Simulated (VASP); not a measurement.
# YB6 with LDA: from relaxation to properties, part 6 of 6

Wanted: the relaxed cell of YB6 and its properties. The start is a cell from a database of measured crystal structures.

VASP 6.6.1; LDA; plane waves and PAW (Y_sv, B).

Still holding for the runs below: This run has no spin polarisation. Its electron count is odd, so without a moment it is a metal by construction.

So far. Step 12 (Volume scan with LDA, volume scale 1.02): The run ends at a pressure of -3.59 GPa, with forces up to 0.073 eV/Å.

The database entry behind the starting cell differs from later determinations by our own check (about 0.3 % long, ideal inner coordinate), so it need not match the best structure at ambient conditions.

## 13. Volume scan with LDA, volume scale 1.04 (continued)

From OUTCAR (step 13):

```text
  Total       -2.9547097     -2.9547097     -2.9547097     -0.0000000     -0.0000000      0.0000000
  in kB      -68.8764484    -68.8764484    -68.8764484     -0.0000000     -0.0000000      0.0000000
  external PRESSURE =     -68.8764484 kB  Pullay stress =       0.0000000 kB

 POSITION                                       TOTAL-FORCE (eV/Angst)
 -----------------------------------------------------------------------------------
      0.00000      0.00000      0.00000        -0.000000     -0.000000      0.000000
      0.81527      2.04812      2.04812         0.146024     -0.000000      0.000000
      2.04812      0.81527      2.04812        -0.000000      0.146024      0.000000
      3.28097      2.04812      2.04812        -0.146024      0.000000      0.000000
      2.04812      3.28097      2.04812        -0.000000     -0.146024      0.000000
      2.04812      2.04812      0.81527        -0.000000      0.000000      0.146024
      2.04812      2.04812      3.28097         0.000000     -0.000000     -0.146024
 -----------------------------------------------------------------------------------
    total drift:                                0.000000     -0.000000     -0.000000

  FREE ENERGIE OF THE ION-ELECTRON SYSTEM (eV)
  ---------------------------------------------------
  free  energy   TOTEN  =       -54.5542834830 eV

  energy  without entropy=      -54.5530180819  energy(sigma->0) =      -54.55365078

[... 1 part as in an earlier step ...]

[... 2 further parts left out ...]
[key lines of the parts left out:]
E-fermi :   6.5221
```

The pressure falls from -3.59 to -6.89 GPa.

The run ends at a pressure of -6.89 GPa, with forces up to 0.15 eV/Å.

## 14. Volume scan with LDA, volume scale 1.06

A prediction first. A parabola through the 6 pressures of evenly scaled cells so far, P = 0.00 -189.1 t +347 t² GPa with t = ln(V/V₁) and V₁ the volume at scale 1, gives -9.84 GPa at t = +0.0583.

The input, INCAR:

```
SYSTEM = YB6
PREC = Accurate
ENCUT = 420
EDIFF = 1E-06
NELM = 100
ISMEAR = 0
SIGMA = 0.05
LREAL = .FALSE.
ALGO = Normal
GGA = CA
NBANDS = 21
LASPH = .TRUE.
LORBIT = 11
LWAVE = .FALSE.
LCHARG = .FALSE.
KPAR = 4
ISIF = 2
```

The input, POSCAR:

```
YB6
1.0
    4.1223265789      0.0000000000      0.0000000000
    0.0000000000      4.1223265789      0.0000000000
    0.0000000000      0.0000000000      4.1223265789
Y B
1 6
Direct
    0.0000000000      0.0000000000      0.0000000000
    0.1990281892      0.5000000000      0.5000000000
    0.5000000000      0.1990281892      0.5000000000
    0.8009718108      0.5000000000      0.5000000000
    0.5000000000      0.8009718108      0.5000000000
    0.5000000000      0.5000000000      0.1990281892
    0.5000000000      0.5000000000      0.8009718108
```

The input, KPOINTS:

```
Automatic mesh
0
Gamma
6 6 6
0 0 0
```

Potentials, in the order of the species: Y_sv and B (LDA family, release 64).

The run is started by

```bash
$ mpirun -np 4 vasp_std
```

Output:

```text
[... set-up lines as in an earlier step ...]
 entering main loop
       N       E                     dE             d eps       ncg     rms          rms(c)
DAV:   1     0.687156530815E+02    0.68716E+02   -0.12476E+04   840   0.109E+03
DAV:   2    -0.589171724817E+02   -0.12763E+03   -0.12308E+03  1112   0.238E+02
DAV:   3    -0.635219937417E+02   -0.46048E+01   -0.45561E+01  1307   0.392E+01
DAV:   4    -0.635997835749E+02   -0.77790E-01   -0.77634E-01  1158   0.422E+00
[...]
DAV:  12    -0.544851808263E+02    0.17971E-03   -0.61170E-04  1094   0.132E-01    0.134E-01
DAV:  13    -0.544851688654E+02    0.11961E-04   -0.79642E-05  1106   0.518E-02    0.285E-02
DAV:  14    -0.544851688262E+02    0.39176E-07   -0.24524E-06  1071   0.922E-03
   1 F= -.54485169E+02 E0= -.54484533E+02  d E =-.127219E-02
```

Run time: 5.4 s. Hardware: 4 MPI ranks of Intel Xeon 6975P-C (Granite Rapids), shared host; peak memory 0.57 GiB.

OUTCAR, selected parts (step 14):

```text
  Total       -4.3263497     -4.3263497     -4.3263497     -0.0000000      0.0000000     -0.0000000
  in kB      -98.9475442    -98.9475442    -98.9475442     -0.0000000      0.0000000     -0.0000000
  external PRESSURE =     -98.9475442 kB  Pullay stress =       0.0000000 kB

 POSITION                                       TOTAL-FORCE (eV/Angst)
 -----------------------------------------------------------------------------------
      0.00000      0.00000      0.00000         0.000000      0.000000      0.000000
      0.82046      2.06116      2.06116         0.214121     -0.000000      0.000000
      2.06116      0.82046      2.06116         0.000000      0.214121      0.000000
      3.30187      2.06116      2.06116        -0.214121      0.000000      0.000000
      2.06116      3.30187      2.06116         0.000000     -0.214121      0.000000
      2.06116      2.06116      0.82046         0.000000     -0.000000      0.214121
      2.06116      2.06116      3.30187         0.000000      0.000000     -0.214121
 -----------------------------------------------------------------------------------
    total drift:                                0.000000     -0.000000     -0.000000

  FREE ENERGIE OF THE ION-ELECTRON SYSTEM (eV)
  ---------------------------------------------------
  free  energy   TOTEN  =       -54.4851688262 eV

  energy  without entropy=      -54.4838966322  energy(sigma->0) =      -54.48453273

[... 1 part as in an earlier step ...]

[... 2 further parts left out ...]
[key lines of the parts left out:]
E-fermi :   6.3729
```

The pressure falls from -6.89 to -9.89 GPa. The parabola predicted -9.84 GPa, +0.06 GPa off.

## 15. The series together

Times are for 4 MPI ranks of Intel Xeon 6975P-C (Granite Rapids), shared host. The runs compared:

| no. | volume scale | energy above the lowest point (meV/atom) | pressure (GPa) | time | memory (GiB) |
| --- | --- | --- | --- | --- | --- |
| 1 | 0.94 | 22.15 | 13.04 | 5.6 s | 0.57 |
| 2 | 0.96 | 9.58 | 8.289 | 4.8 s | 0.58 |
| 3 | 0.98 | 2.35 | 3.965 | 4.6 s | 0.57 |
| 4 | 1 | 0 | -2.83e-4 | 6.2 s | 0.58 |
| 5 | 1.02 | 2.11 | -3.591 | 5.6 s | 0.56 |
| 6 | 1.04 | 8.27 | -6.888 | 4.6 s | 0.55 |
| 7 | 1.06 | 18.14 | -9.895 | 5.4 s | 0.57 |

## 16. Fit for LDA

This step: Birch-Murnaghan fit, LDA; plane waves and PAW (VASP 6.6.1).

Derived from the runs above.

This step gave:

* pressure derivative of the bulk modulus: 3.558
* r.m.s. error of the fit: 2.18e-6 eV/atom
* minimum inside the sampled range: yes
* bulk modulus: 188.5 GPa
* equilibrium volume of the fit: 9.444 Å³/atom

The energy above the fitted minimum by volume:

```csv
volume (Å³/atom),energy above the fitted minimum (eV/atom)
8.875,0.0221
9.063,0.00958
9.252,0.00235
9.441,-3.6e-6
9.630,0.00210
9.819,0.00826
10.008,0.0181
```

The fitted volume lies +0.03 % from the relaxed one. The atoms bear forces along the scan, since they were held; freeing them would lower the modulus.

## 17. What came out

- relaxed volume: 9.441 Å³/atom
- relaxed conventional cell a, b, c: 4.043, 4.043, 4.043 Å
- space group after relaxing, within 0.02 Å: Pm-3m (No. 221)
- band gap: none, a metal
- DOS at the Fermi level: 0.829 states/eV/cell
- highest zone-centre mode: 1391 cm⁻¹
- bulk modulus from the fit: 188 GPa
- volume from the fit: 9.44 Å³/atom

In words: With LDA, YB6 relaxes to 9.441 Å³/atom in space group Pm-3m (held by the symmetry of the run), comes out as a metal and has a bulk modulus of 188 GPa at fixed shape and positions, an upper bound. Against the listed cell the volume lies -5.0 %. Band structure (LDA): Of the bands kept, 1 crosses the Fermi level on this path. Zone-centre phonons (LDA): The highest mode in this list at Γ, 1390.6 cm⁻¹, is mostly motion of B (100 % of the kinetic energy). Spin-orbit coupling is left out; it would split some degenerate bands. With an odd electron count and no spin the cell is a metal by construction. Modes at Γ alone can't show that the crystal is stable at other wave vectors. No search among competing phases was made, and a listed structure need not be the one stable at ambient conditions. All values are for a static lattice at zero temperature.

[Lines on the potential files, build, host, timing and source positions are cut from VASP's logs without a mark.]

[Logs are printed without paths, hosts, clocks, repeated set-up lines and the standing remarks that a program may print on its own settings, such as how far it seeks lower states.]

[Hosts, paths, dates, database ids (printed as entryN), source tags and the programs' standing remarks are cut or masked in the printed files.]

[A measured line is paired with the nearest computed mode of its activity, which favours agreement.]

[In band tables of VASP the shares of atoms and orbitals are scaled to a sum of 1 inside the atoms' spheres.]
